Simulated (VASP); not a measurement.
# LaTiO3 (Pm-3m) in VASP: notebook

Runs on LaTiO3. Level: PBEsol. Tasks: single point.

All numbers are computed with VASP 6.6.1; they aren't measurements. Logs are shortened: lines on timing, memory, paths and dates and some standing lists are left out, and cuts for length are marked.

### Step 1. The cell of the first run

The structure is cubic, space group Pm-3m (No. 221). Conventional cell: a = 3.920 Å, b = 3.920 Å, c = 3.920 Å, α = 90.00°, β = 90.00°, γ = 90.00°. Within 3.7 Å of La (site symmetry m-3m) lie 12 O at 2.77 Å and 8 Ti at 3.39 Å. Ti (site symmetry m-3m) has 6 O at 1.96 Å within 2.6 Å. Within 2.6 Å of O (site symmetry 4/mmm) lie 2 Ti at 1.96 Å.

### Step 2. Single point, PBEsol

INCAR

```
SYSTEM = LaTiO3
  PREC = Accurate
  ENCUT = 520
  EDIFF = 1E-6
  ISMEAR = -1
  SIGMA = 0.1
  LREAL = .FALSE.
  LASPH = .TRUE.
  NELM = 100
  ALGO = Normal
  ISIF = 2
  LWAVE = .FALSE.
  LCHARG = .TRUE.
  GGA = PS
  LELF = .TRUE.
  LVHAR = .TRUE.
  NBANDS = 28
```

KPOINTS

```
regular mesh
0
G
  5 5 5
  0 0 0
```

POSCAR

```
LaTiO3
1.0
    3.9200000000      0.0000000000      0.0000000000
    0.0000000000      3.9200000000      0.0000000000
    0.0000000000      0.0000000000      3.9200000000
La Ti O
1 1 3
Direct
    0.0000000000      0.0000000000      0.0000000000
    0.5000000000      0.5000000000      0.5000000000
    0.5000000000      0.5000000000      0.0000000000
    0.0000000000      0.5000000000      0.5000000000
    0.5000000000      0.0000000000      0.5000000000
```

Potentials or basis: VASP PAW PBE potentials, release 64 (La, Ti_sv, O).

Started as:

```sh
$ cat potpaw_PBE.64/La/POTCAR potpaw_PBE.64/Ti_sv/POTCAR potpaw_PBE.64/O/POTCAR > POTCAR
$ mpirun -np 1 vasp_std > vasp.out
```

OUTCAR:

```text
SYSTEM = LaTiO3
   PREC = Accurate
   ENCUT = 520
   EDIFF = 1E-6
   ISMEAR = -1
   LREAL = .FALSE.
   LASPH = .TRUE.
   NELM = 100
   ISIF = 2
   GGA = PS

 ion  position               nearest neighbor table
   1  0.000  0.000  0.000-   3 2.77   4 2.77   5 2.77   4 2.77   5 2.77   3 2.77   4 2.77   4 2.77
                             3 2.77   5 2.77   5 2.77   3 2.77
   2  0.500  0.500  0.500-   3 1.96   4 1.96   5 1.96   3 1.96   5 1.96   4 1.96
   3  0.500  0.500  0.000-   2 1.96   2 1.96   1 2.77   1 2.77   1 2.77   1 2.77
   4  0.000  0.500  0.500-   2 1.96   2 1.96   1 2.77   1 2.77   1 2.77   1 2.77
   5  0.500  0.000  0.500-   2 1.96   2 1.96   1 2.77   1 2.77   1 2.77   1 2.77

  LATTYP: Found a simple cubic cell.
 ALAT       =     3.9200000000

  Lattice vectors:

 A1 = (   3.9200000000,   0.0000000000,   0.0000000000)
 A2 = (   0.0000000000,   3.9200000000,   0.0000000000)
 A3 = (   0.0000000000,   0.0000000000,   3.9200000000)

Analysis of symmetry for initial positions (statically):
=====================================================================
 Subroutine PRICEL returns:
 Original cell was already a primitive cell.

 Routine SETGRP: Setting up the symmetry group for a
 simple cubic supercell.

 Subroutine GETGRP returns: Found 48 space group operations
 (whereof 48 operations were pure point group operations)
 out of a pool of 48 trial point group operations.

The static configuration has the point symmetry O_h .

Analysis of symmetry for dynamics (positions and initial velocities):
=====================================================================
 Subroutine PRICEL returns:
 Original cell was already a primitive cell.

 Routine SETGRP: Setting up the symmetry group for a
 simple cubic supercell.

 Subroutine GETGRP returns: Found 48 space group operations
 (whereof 48 operations were pure point group operations)
 out of a pool of 48 trial point group operations.

The dynamic configuration has the point symmetry O_h .

 Subroutine INISYM returns: Found 48 space group operations
 (whereof 48 operations are pure point group operations),
 and found     1 'primitive' translations

----------------------------------------------------------------------------------------

                                     Primitive cell

  volume of cell :      60.2363

  direct lattice vectors                    reciprocal lattice vectors
     3.920000000  0.000000000  0.000000000     0.255102041  0.000000000  0.000000000
     0.000000000  3.920000000  0.000000000     0.000000000  0.255102041  0.000000000
     0.000000000  0.000000000  3.920000000     0.000000000  0.000000000  0.255102041

  length of vectors
     3.920000000  3.920000000  3.920000000     0.255102041  0.255102041  0.255102041

  position of ions in fractional coordinates (direct lattice)
     0.000000000  0.000000000  0.000000000
     0.500000000  0.500000000  0.500000000
     0.500000000  0.500000000  0.000000000
     0.000000000  0.500000000  0.500000000
     0.500000000  0.000000000  0.500000000

  ion indices of the primitive-cell ions
   primitive index   ion index
                 1           1
                 2           2
                 3           3
                 4           4
                 5           5

----------------------------------------------------------------------------------------

 KPOINTS: regular mesh

Automatic generation of k-mesh.
 Grid dimensions read from file:
 generate k-points for:    5    5    5

 Generating k-lattice:

  Cartesian coordinates                     Fractional coordinates (reciprocal lattice)
     0.051020408  0.000000000  0.000000000     0.200000000  0.000000000  0.000000000
     0.000000000  0.051020408  0.000000000     0.000000000  0.200000000  0.000000000
     0.000000000  0.000000000  0.051020408     0.000000000  0.000000000  0.200000000

  Length of vectors
     0.051020408  0.051020408  0.051020408

  Shift w.r.t. Gamma in fractional coordinates (k-lattice)
     0.000000000  0.000000000  0.000000000

 Subroutine IBZKPT returns following result:
 ===========================================

 Found     10 irreducible k-points:

 Following reciprocal coordinates:
            Coordinates               Weight
  0.000000  0.000000  0.000000      1.000000
  0.200000  0.000000  0.000000      6.000000
  0.400000  0.000000  0.000000      6.000000
  0.200000  0.200000  0.000000     12.000000
  0.400000  0.200000  0.000000     24.000000
  0.400000  0.400000  0.000000     12.000000
  0.200000  0.200000  0.200000      8.000000
  0.400000  0.200000  0.200000     24.000000
  0.400000  0.400000  0.200000     24.000000
  0.400000  0.400000  0.400000      8.000000
   k-points           NKPTS =     10   k-points in BZ     NKDIM =     10   number of bands    NBANDS=     28
   number of dos      NEDOS =    301   number of ions     NIONS =      5
   total plane-waves  NPLWV =  27000
   dimension x,y,z NGX =    30 NGY =   30 NGZ =   30
   dimension x,y,z NGXF=    60 NGYF=   60 NGZF=   60
   ions per type =               1   1   3
   NGX,Y,Z   is equivalent  to a cutoff of  12.72, 12.72, 12.72 a.u.
   NGXF,Y,Z  is equivalent  to a cutoff of  25.45, 25.45, 25.45 a.u.
 SYSTEM =  LaTiO3
   PREC   = accura    normal or accurate (medium, high low for compatibility)
   ISTART =      0    job   : 0-new  1-cont  2-samecut
   ICHARG =      2    charge: 1-file 2-atom 10-const
   ISPIN  =      1    spin polarized calculation?
   LNONCOLLINEAR =      F non collinear calculations
   LSORBIT =      F    spin-orbit coupling
   LASPH  =      T    aspherical Exc in radial PAW
   ENCUT  =  520.0 eV  38.22 Ry    6.18 a.u.   7.29  7.29  7.29*2*pi/ulx,y,z
   NELM   =    100;   NELMIN=  2; NELMDL= -5     # of ELM steps
   EDIFF  = 0.1E-05   stopping-criterion for ELM
   LREAL  =      F    real-space projection
   EDIFFG = 0.1E-04   stopping-criterion for IOM
   NSW    =      0    number of steps for IOM
   IBRION =     -1    ionic relax: 0-MD 1-quasi-New 2-CG
   NFREE  =      0    steps in history (QN), initial steepest desc. (CG)
   ISIF   =      2    stress and relaxation
   ISYM   =      2    0-nonsym 1-usesym 2-fastsym
   POTIM  = 0.5000    time-step for ionic-motion
   TEBEG  =    0.0;   TEEND  =   0.0 temperature during run
   PSTRESS=    0.0 pullay stress
   NELECT =      41.0000    total number of electrons
   NUPDOWN=      -1.0000    fix difference up-down
   EMIN   =  10.00;   EMAX   =-10.00  energy-range for DOS
   EFERMI =   0.00;   METHOD = LEGACY
   ISMEAR =    -1;   SIGMA  =   0.10  broadening in eV -4-tet -1-fermi 0-gaus
   EFERMI_NEDOS =   21; number of points for ismear=-14 and -15
   IALGO  =     38    algorithm
   IMIX   =      4    mixing-type and parameters
     AMIX     =   0.40;   BMIX     =  1.00
     AMIX_MAG =   1.60;   BMIX_MAG =  1.00
  volume/ion in A,a.u.               =      12.05        81.30
  Fermi-wavevector in a.u.,A,eV,Ry     =   1.440069  2.721336 28.215755  2.073800
  Thomas-Fermi vector in A             =   2.558854
   LORBIT       =      0    0 simple, 1 ext, 2 COOP (PROOUT), +10 PAW based schemes
   GGA     = PS    functional components
   LHFCALC =     F    Hartree Fock is set to
   AEXX    =    0.0000 exact exchange contribution
   IVDW    =     0    specifies the selected vdW correction
   LEPSILON=     F    determine dielectric tensor
   LRPA    =     F    only Hartree local field effects (RPA)
 non-spin polarized calculation
  energy-cutoff  :      520.00
  volume of cell :       60.24
 maximum number of plane-waves:      1647
 NGX is ok and might be reduce to    30
   NGX = 15   NGY = 15   NGZ = 15

 number of electron      40.9999999 magnetization

 Free energy of the ion-electron system (eV)
  ---------------------------------------------------
  ext. energy  EPLUGINS =         0.00000000
  ---------------------------------------------------
  free energy    TOTEN  =       -45.74972709 eV

  energy without entropy =      -45.65108156  energy(sigma->0) =      -45.70040433

 E-fermi :  10.6970     XC(G=0): -11.9641

 val. band max:       10.6578363669   @ k =   0.2000   0.2000   0.0000
 cond. band min:      10.7154565124   @ k =   0.4000   0.2000   0.0000
 fundamental gap:      0.0576201455
 Fermi energy:        10.6970148160

 k-point     1 :       0.0000    0.0000    0.0000
  band No.  band energies     occupation
      1     -47.2260      2.00000
      2     -23.6831      2.00000
      3     -23.6831      2.00000
      4     -23.6831      2.00000
      5     -23.2038      2.00000
      6      -9.9890      2.00000
[... 20 lines left out ...]
     27      12.1126      0.00000
     28      12.1126      0.00000

 k-point     2 :       0.2000    0.0000    0.0000
  band No.  band energies     occupation
      1     -47.2254      2.00000
      2     -23.7358      2.00000
      3     -23.6817      2.00000
      4     -23.6817      2.00000
      5     -23.1608      2.00000
      6     -10.1276      2.00000
[... 20 lines left out ...]
     27      12.1081      0.00000
     28      12.1083      0.00000

 k-point     3 :       0.4000    0.0000    0.0000
  band No.  band energies     occupation
      1     -47.2244      2.00000
      2     -23.8107      2.00000
      3     -23.6796      2.00000
      4     -23.6796      2.00000
      5     -23.1005      2.00000
      6     -10.4523      2.00000
[... 20 lines left out ...]
     27      12.1300      0.00000
     28      12.2063      0.00000

 k-point     4 :       0.2000    0.2000    0.0000
  band No.  band energies     occupation
      1     -47.2248      2.00000
      2     -23.7399      2.00000
      3     -23.7140      2.00000
      4     -23.6804      2.00000
      5     -23.1354      2.00000
      6     -10.0936      2.00000
[... 20 lines left out ...]
     27      12.0558      0.00000
     28      12.1622      0.00000

 k-point     5 :       0.4000    0.2000    0.0000
  band No.  band energies     occupation
      1     -47.2238      2.00000
      2     -23.7951      2.00000
      3     -23.7131      2.00000
      4     -23.6783      2.00000
      5     -23.0981      2.00000
      6     -10.2310      2.00000
[... 20 lines left out ...]
     27      12.0710      0.00000
     28      12.1810      0.00000

 k-point     6 :       0.4000    0.4000    0.0000
  band No.  band energies     occupation
      1     -47.2228      2.00000
      2     -23.7722      2.00000
      3     -23.7637      2.00000
      4     -23.6764      2.00000
      5     -23.0946      2.00000
      6      -9.7870      2.00000
[... 20 lines left out ...]
     27      12.0566      0.00000
     28      12.1259      0.00000

 k-point     7 :       0.2000    0.2000    0.2000
  band No.  band energies     occupation
      1     -47.2242      2.00000
      2     -23.7380      2.00000
      3     -23.7125      2.00000
      4     -23.7125      2.00000
      5     -23.1182      2.00000
      6      -9.9991      2.00000
[... 20 lines left out ...]
     27      12.0839      0.00000
     28      12.0850      0.00000

 k-point     8 :       0.4000    0.2000    0.2000
  band No.  band energies     occupation
      1     -47.2231      2.00000
      2     -23.7837      2.00000
      3     -23.7128      2.00000
      4     -23.7100      2.00000
      5     -23.0919      2.00000
      6     -10.0122      2.00000
[... 20 lines left out ...]
     27      12.0985      0.00000
     28      12.1332      0.00000

 k-point     9 :       0.4000    0.4000    0.2000
  band No.  band energies     occupation
      1     -47.2221      2.00000
      2     -23.7675      2.00000
      3     -23.7619      2.00000
      4     -23.7084      2.00000
      5     -23.0818      2.00000
      6      -9.5733      2.00000
[... 20 lines left out ...]
     27      12.0672      0.00000
     28      12.3167      0.00000

 k-point    10 :       0.4000    0.4000    0.4000
  band No.  band energies     occupation
      1     -47.2211      2.00000
      2     -23.7607      2.00000
      3     -23.7590      2.00000
      4     -23.7590      2.00000
      5     -23.0609      2.00000
      6      -9.1407      2.00000
[... 20 lines left out ...]
     27      12.2394      0.00000
     28      12.5559      0.00000

------------------------ aborting loop because EDIFF is reached ----------------------------------------

  FORCE on cell =-STRESS in cart. coord.  units (eV):
  Direction    XX          YY          ZZ          XY          YZ          ZX
  --------------------------------------------------------------------------------------
  -------------------------------------------------------------------------------------
  Total       -0.5998366     -0.5998366     -0.5998366     -0.0000000     -0.0000000      0.0000000
  in kB      -15.9545794    -15.9545794    -15.9545794     -0.0000000     -0.0000000      0.0000000
  external PRESSURE =     -15.9545794 kB  Pullay stress =       0.0000000 kB

 VOLUME and BASIS-vectors are now :
 -----------------------------------------------------------------------------
  energy-cutoff  :      520.00
  volume of cell :       60.24
      direct lattice vectors                 reciprocal lattice vectors
     3.920000000  0.000000000  0.000000000     0.255102041  0.000000000  0.000000000
     0.000000000  3.920000000  0.000000000     0.000000000  0.255102041  0.000000000
     0.000000000  0.000000000  3.920000000     0.000000000  0.000000000  0.255102041

 POSITION                                       TOTAL-FORCE (eV/Angst)
 -----------------------------------------------------------------------------------
      0.00000      0.00000      0.00000         0.000000      0.000000      0.000000
      1.96000      1.96000      1.96000         0.000000      0.000000      0.000000
      1.96000      1.96000      0.00000         0.000000      0.000000      0.000000
      0.00000      1.96000      1.96000         0.000000      0.000000      0.000000
      1.96000      0.00000      1.96000         0.000000      0.000000      0.000000
 -----------------------------------------------------------------------------------
    total drift:                                0.000000      0.000000     -0.000000

  FREE ENERGIE OF THE ION-ELECTRON SYSTEM (eV)
  ---------------------------------------------------
  free  energy   TOTEN  =       -45.7497270861 eV

  energy  without entropy=      -45.6510815648  energy(sigma->0) =      -45.70040433
```

Run time: 26 s. Hardware: 1 thread of Intel Xeon Platinum 8375C at 2.90GHz (Ice Lake), shared host; peak memory 0.18 GiB.

Results:

| Property | Result |
| --- | --- |
| Free energy | -45.7497 eV |
| Pressure | -1.6 GPa |
| Band gap on the k mesh | zero (an odd number of electrons rules out a gap without spin polarisation) |

Levels at points of the mesh, in eV from the Fermi level:
```csv
k point,band 17,band 18,band 19,band 20,band 21,band 22,band 23,band 24
"(0.00, 0.00, 0.00)",-5.03,-3.71,-3.71,-3.71,-0.84,-0.84,-0.84,-0.23
```

Caveat: the PAW data sets were made with another functional, which shifts forces and pressure a little; spin-orbit coupling is left out, which moves the levels of the heavy elements; an odd number of electrons without spin polarisation forces a metal; a magnetic or distorted state may lie lower; semilocal functionals often make such compounds metallic where correlation or magnetic order opens a gap, which also shifts bond lengths.

### Step 3. Single point, PBEsol

INCAR

```
SYSTEM = LaTiO3
PREC = Accurate ; ENCUT = 520
EDIFF = 1E-6 ; ISMEAR = -1
SIGMA = 0.1 ; LREAL = .False.
LASPH = .True. ; NELM = 100
ALGO = Normal ; ISIF = 2
LWAVE = .False. ; LCHARG = .False.
GGA = PS ; NBANDS = 28
```

KPOINTS

```
Automatic mesh
0
Gamma
  6 6 6
  0 0 0
```

POSCAR is that of step 2.

Potentials or basis: VASP PAW PBE potentials, release 64 (La, Ti_sv, O).

Started as:

```sh
$ cat potpaw_PBE.64/La/POTCAR potpaw_PBE.64/Ti_sv/POTCAR potpaw_PBE.64/O/POTCAR > POTCAR
$ mpirun -np 1 vasp_std > vasp.out
```

It took 47 s on 1 thread of Intel Xeon Platinum 8375C at 2.90GHz (Ice Lake), shared host; peak memory 0.2 GiB.

Results (log left out):

```yaml
Free_energy: -45.7854 eV
Pressure: -1.8 GPa
Band_gap_on_the_k_mesh: zero (an odd number of electrons rules out a gap without spin polarisation)
```

Levels at points of the mesh, in eV from the Fermi level:
```csv
k point,band 17,band 18,band 19,band 20,band 21,band 22,band 23,band 24
"(0.00, 0.00, 0.00)",-4.99,-3.67,-3.67,-3.67,-0.79,-0.79,-0.79,-0.21
"(0.50, 0.00, 0.00)",-5.72,-5.72,-4.14,-4.14,-0.56,0.92,1.05,1.05
"(0.50, 0.50, 0.00)",-5.00,-4.92,-4.92,-3.76,0.97,0.97,1.21,1.29
"(0.50, 0.50, 0.50)",-6.64,-3.71,-3.71,-3.71,1.03,1.03,1.03,1.35
```

Caveat: the PAW data sets were made with another functional, which shifts forces and pressure a little; spin-orbit coupling is left out, which moves the levels of the heavy elements; an odd number of electrons without spin polarisation forces a metal; a magnetic or distorted state may lie lower; semilocal functionals often make such compounds metallic where correlation or magnetic order opens a gap, which also shifts bond lengths.

### Step 4. Single point, PBEsol

INCAR

```
SYSTEM = LaTiO3
  ALGO = Normal
  EDIFF = 1E-6
  ENCUT = 520
  GGA = PS
  ISIF = 2
  ISMEAR = -1
  LASPH = .TRUE.
  LCHARG = .FALSE.
  LREAL = .FALSE.
  LWAVE = .FALSE.
  NBANDS = 28
  NELM = 60
  PREC = Accurate
  SIGMA = 0.1
```

KPOINTS

```
k-points
0
G
  7 7 7
  0 0 0
```

POSCAR is that of step 3.

Started as:

```sh
$ cat potpaw_PBE.64/La/POTCAR potpaw_PBE.64/Ti_sv/POTCAR potpaw_PBE.64/O/POTCAR > POTCAR
$ mpirun -np 1 vasp_std > vasp.out
```

Run time: 55 s. Hardware: 1 thread of Intel Xeon Platinum 8375C at 2.90GHz (Ice Lake), shared host; peak memory 0.2 GiB.

Results (log left out):

```
Free energy            : -45.7973 eV
Pressure               : -1.9 GPa
Band gap on the k mesh : zero (an odd number of electrons rules out a gap without spin polarisation)
```

Levels at points of the mesh, in eV from the Fermi level:
| k point | band 16 | band 17 | band 18 | band 19 | band 20 | band 21 | band 22 | band 23 | band 24 | band 25 |
| --- | --- | --- | --- | --- | --- | --- | --- | --- | --- | --- |
| (0.00, 0.00, 0.00) | -5.03 | -5.03 | -3.71 | -3.71 | -3.71 | -0.83 | -0.83 | -0.83 | -0.24 | -0.24 |

Caveat: the PAW data sets were made with another functional, which shifts forces and pressure a little; spin-orbit coupling is left out, which moves the levels of the heavy elements; an odd number of electrons without spin polarisation forces a metal; a magnetic or distorted state may lie lower; semilocal functionals often make such compounds metallic where correlation or magnetic order opens a gap, which also shifts bond lengths.

### Step 5. Summary

| k mesh | gap on the mesh (eV) | pressure (GPa) |
| --- | --- | --- |
| 5 × 5 × 5 | none | -1.6 |
| 6 × 6 × 6 | none | -1.8 |
| 7 × 7 × 7 | none | -1.9 |

Alike in all rows: task single point; level PBEsol; potentials or basis VASP PAW PBE potentials, release 64 (La, Ti_sv, O); no spin polarisation; cell as given; cutoff (eV) 520; smearing fermi-dirac 0.1 eV.

Caveats: the PAW data sets were made with another functional, which shifts forces and pressure a little; spin-orbit coupling is left out, which moves the levels of the heavy elements; an odd number of electrons without spin polarisation forces a metal; a magnetic or distorted state may lie lower; semilocal functionals often make such compounds metallic where correlation or magnetic order opens a gap, which also shifts bond lengths.

Total energies depend on the potentials used, so only differences within one code and one set of settings carry meaning.
